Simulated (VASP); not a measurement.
# BIr (P-6m2) in VASP: notebook, part 3 of 3

VASP 6.6.1. Earlier steps stand in the parts before.

**6. Relaxation of cell and atoms, PBEsol, target pressure 3 GPa, at which the enthalpy is minimised**

This run uses another cell than the first one, of 10.34 Å³/atom.

File INCAR:

```
SYSTEM = BIr
PREC     = Accurate       ! precision mode
ENCUT    = 600            ! plane-wave cutoff, eV
EDIFF    = 1E-7           ! SCF threshold, eV
ISMEAR   = 0              ! smearing method
SIGMA    = 0.1            ! smearing width, eV
LREAL    = .FALSE.        ! projectors in reciprocal space
LASPH    = .TRUE.         ! aspherical terms in the spheres
NELM     = 80             ! most SCF steps
ALGO     = Normal         ! electronic algorithm
ISIF     = 3              ! what is computed and relaxed
LWAVE    = .FALSE.        ! write WAVECAR
LCHARG   = .FALSE.        ! write CHGCAR
GGA      = PS             ! functional
IBRION   = 2              ! ionic algorithm
NSW      = 70             ! ionic steps
EDIFFG   = -0.008         ! ionic threshold
PSTRESS  = 30.0
```

File KPOINTS:

```
Automatic mesh
0
G
  15 15 16
  0 0 0
```

File POSCAR:

```
BIr
1.0
    2.9902966481      0.0000000000      0.0000000000
   -1.4951483241      2.5896728621      0.0000000000
    0.0000000000      0.0000000000      2.6701206591
B Ir
1 1
Direct
    0.3333333333      0.6666666667      0.5000000000
    0.0000000000      0.0000000000      0.0000000000
```

Potentials or basis: VASP PAW PBE potentials, release 64 (B, Ir).

Launch:

```console
$ cat potpaw_PBE.64/B/POTCAR potpaw_PBE.64/Ir/POTCAR > POTCAR
$ mpirun -np 1 vasp_std > vasp.out
```

OUTCAR:

```text
SYSTEM = BIr
   PREC = Accurate
   ENCUT = 600
   EDIFF = 1E-7
   ISMEAR = 0
   LREAL = .FALSE.
   LASPH = .TRUE.
   NELM = 80
   ISIF = 3
   GGA = PS
   IBRION = 2
   NSW = 70
   EDIFFG = -0.008
   PSTRESS = 30.0

 ion  position               nearest neighbor table
   1  0.333  0.667  0.500-   2 2.18   2 2.18   2 2.18   2 2.18   2 2.18   2 2.18
   2  0.000  0.000  0.000-   1 2.18   1 2.18   1 2.18   1 2.18   1 2.18   1 2.18

  LATTYP: Found a hexagonal cell.
 ALAT       =     2.9902966481
 C/A-ratio  =     0.8929283524

  Lattice vectors:

 A1 = (   2.9902966481,   0.0000000000,   0.0000000000)
 A2 = (  -1.4951483241,   2.5896728621,   0.0000000000)
 A3 = (   0.0000000000,   0.0000000000,   2.6701206591)

Analysis of symmetry for initial positions (statically):
=====================================================================
 Subroutine PRICEL returns:
 Original cell was already a primitive cell.

 Routine SETGRP: Setting up the symmetry group for a
 hexagonal supercell.

 Subroutine GETGRP returns: Found 12 space group operations
 (whereof 12 operations were pure point group operations)
 out of a pool of 24 trial point group operations.

The static configuration has the point symmetry D_3h.

[... 171 lines left out ...]
  in kB      107.9878992    107.9878992    140.1232174     -0.0000000      0.0000000      0.0000000
  external PRESSURE =      88.6996719 kB  Pullay stress =      30.0000000 kB
[... 291 lines left out ...]
--------------------------------------- Ionic step        9  -------------------------------------------

 number of electron      11.9999999 magnetization

 Free energy of the ion-electron system (eV)
  ---------------------------------------------------
  ext. energy  EPLUGINS =         0.00000000
  ---------------------------------------------------
  free energy    TOTEN  =       -17.28493559 eV

  energy without entropy =      -17.28142949  energy(sigma->0) =      -17.28318254

 E-fermi :   9.4744     XC(G=0): -13.3761

 val. band max:        9.4637946857   @ k =   0.2667   0.2667   0.3125
 cond. band min:       9.4762813355   @ k =   0.4667   0.0667   0.4375
 fundamental gap:      0.0124866498
 Fermi energy:         9.4744380583

 k-point     1 :       0.0000    0.0000    0.0000
  band No.  band energies     occupation
      1      -4.0679      2.00000
      2       2.8195      2.00000
      3       4.2445      2.00000
      4       4.2445      2.00000
      5       8.3287      2.00000
      6       8.3287      2.00000
      7      12.0626      0.00000
      8      15.2437      0.00000
      9      15.2437      0.00000
     10      17.7861      0.00000
[... 287 lines left out ...]
 k-point    24 :       0.4000    0.2000    0.0000
  band No.  band energies     occupation
      1      -0.0206      2.00000
      2       1.5290      2.00000
      3       3.8273      2.00000
      4       5.5904      2.00000
      5       7.3945      2.00000
      6       7.9655      2.00000
      7       8.6651      2.00000
      8      10.5731      0.00000
      9      17.4170      0.00000
     10      22.0938      0.00000

 [... further k-points ...]

------------------------ aborting loop because EDIFF is reached ----------------------------------------

  FORCE on cell =-STRESS in cart. coord.  units (eV):
  Direction    XX          YY          ZZ          XY          YZ          ZX
  --------------------------------------------------------------------------------------
  -------------------------------------------------------------------------------------
  Total        0.3983098      0.3983098      0.3987791     -0.0000000     -0.0000000      0.0000000
  in kB       30.1424449     30.1424449     30.1779620     -0.0000000     -0.0000000      0.0000000
  external PRESSURE =       0.1542839 kB  Pullay stress =      30.0000000 kB
[... 21 lines left out ...]
  energy  without entropy=      -17.2814294921  energy(sigma->0) =      -17.28318254

  enthalpy is  TOTEN    =       -16.8885080942 eV   P V=        0.3964274910

 reached required accuracy - stopping structural energy minimisation
```

OSZICAR:

```text
N       E                     dE             d eps       ncg     rms          rms(c)
DAV:   1     0.736533970603E+02    0.73653E+02   -0.65003E+03  4876   0.129E+03
[... 68 lines left out ...]
   8 F= -.16888490E+02 E0= -.16886732E+02  d E =0.138250E-04
       N       E                     dE             d eps       ncg     rms          rms(c)
DAV:   1    -0.172849904958E+02    0.26606E-03   -0.14821E-03  5292   0.601E-01    0.861E-02
DAV:   2    -0.172849387946E+02    0.51701E-04   -0.34341E-04  6402   0.221E-01    0.128E-02
DAV:   3    -0.172849359883E+02    0.28063E-05   -0.10092E-05  5914   0.341E-02    0.985E-03
DAV:   4    -0.172849355803E+02    0.40798E-06   -0.26152E-06  5224   0.139E-02    0.132E-03
DAV:   5    -0.172849355852E+02   -0.48866E-08   -0.14133E-07  3098   0.334E-03
   9 F= -.16888508E+02 E0= -.16886755E+02  d E =-.397464E-05
```

CONTCAR:

```text
BIr
   1.00000000000000
     3.0128151961903917   -0.0000000000011048   -0.0000000000000000
    -1.5064075981465292    2.6091744968028960   -0.0000000000000000
    -0.0000000000000000    0.0000000000000000    2.6932549916751598
  B               Ir
     1     1
Direct
     0.3333333332999970    0.6666666667000030    0.5000000000000000
     0.0000000000000000    0.0000000000000000    0.0000000000000000

  0.00000000E+00  0.00000000E+00  0.00000000E+00
  0.00000000E+00  0.00000000E+00  0.00000000E+00
```

It took 2.2 min on 1 thread of Intel Xeon 8481C, shared host; peak memory 0.22 GiB.

Results:

```yaml
Free_energy: -17.2849 eV
Relaxed_volume: 10.59 Å³/atom
Relaxed_cell: a = 3.013 Å, b = 3.013 Å, c = 2.693 Å, α = 90.00°, β = 90.00°, γ = 120.00°
Space_group_after_relaxing_to_0.1_Å: P-6m2 (No. 187)
Energy_change_on_relaxing_the_run_minimises_the_enthalpy: -11.4 meV/atom
Ionic_steps: 9
Pressure_after_relaxing: 3.0 GPa
Band_gap_on_the_k_mesh: zero (bands 6 and 7 overlap by 1.28 eV)
```

Step by step:
| step | energy change (eV) | largest force (eV/Å) | pressure (GPa) | volume (Å³) |
| --- | --- | --- | --- | --- |
| 1 | 0.0000 | 0.0000 | 11.87 | 20.68 |
| 2 | 0.0340 | 0.0000 | -15.41 | 22.44 |
| 3 | -0.0227 | 0.0000 | 2.88 | 21.17 |
| 4 | -0.0226 | 0.0000 | 3.05 | 21.16 |
| 5 | -0.0224 | 0.0000 | 3.22 | 21.15 |
| 6 | -0.0227 | 0.0000 | 3.14 | 21.17 |
| 7 | -0.0226 | 0.0000 | 3.16 | 21.16 |
| 8 | -0.0231 | 0.0000 | 2.70 | 21.19 |
| 9 | -0.0228 | 0.0000 | 3.02 | 21.17 |

Final structure:
```yaml
crystal:
  lattice:
    - [3.01282, 0.00000, 0.00000]
    - [-1.50641, 2.60917, 0.00000]
    - [0.00000, 0.00000, 2.69325]
  atoms:
    - { symbol: B, position: [0.33333, 0.66667, 0.50000] }
    - { symbol: Ir, position: [0.00000, 0.00000, 0.00000] }
```

Caveat: the cell is relaxed towards a set pressure, so the run minimises the enthalpy, not the energy; the PAW data sets were made with another functional, which shifts forces and pressure a little; spin-orbit coupling is left out, which moves the levels of the heavy elements.

**7. The runs side by side**

```csv
task,cell,cutoff (eV),gap on the mesh (eV),pressure (GPa)
single point,"a = 3.008, b = 3.008, c = 2.691 Å, angles 90.0, 90.0, 120.0°, 2 atoms",520,none,4.5
single point,"a = 3.030, b = 3.030, c = 2.701 Å, angles 90.0, 90.0, 120.0°, 2 atoms",520,none,-1.7
relaxation of cell and atoms,"relaxed to 30 GPa from a = 2.932, b = 2.932, c = 2.639 Å, angles 90.0, 90.0, 120.0°, 2 atoms",600,none,30.0
relaxation of cell and atoms,"relaxed to 15 GPa from a = 2.972, b = 2.972, c = 2.665 Å, angles 90.0, 90.0, 120.0°, 2 atoms",600,none,15.0
relaxation of cell and atoms,"relaxed to 3 GPa from a = 2.990, b = 2.990, c = 2.670 Å, angles 90.0, 90.0, 120.0°, 2 atoms",600,none,3.0
```

Alike in all rows: level PBEsol; potentials or basis VASP PAW PBE potentials, release 64 (B, Ir); no spin polarisation; k mesh 15 × 15 × 16; smearing gaussian 0.1 eV.

Caveats: the PAW data sets were made with another functional, which shifts forces and pressure a little; spin-orbit coupling is left out, which moves the levels of the heavy elements; the cell is relaxed towards a set pressure, so the run minimises the enthalpy, not the energy (at least some runs); the cell stands under pressure (at least some runs).

Total energies depend on the potentials used, so only differences within one code and one set of settings carry meaning.

The gap in the log of VASP goes by the Fermi energy; the results here count the filled bands.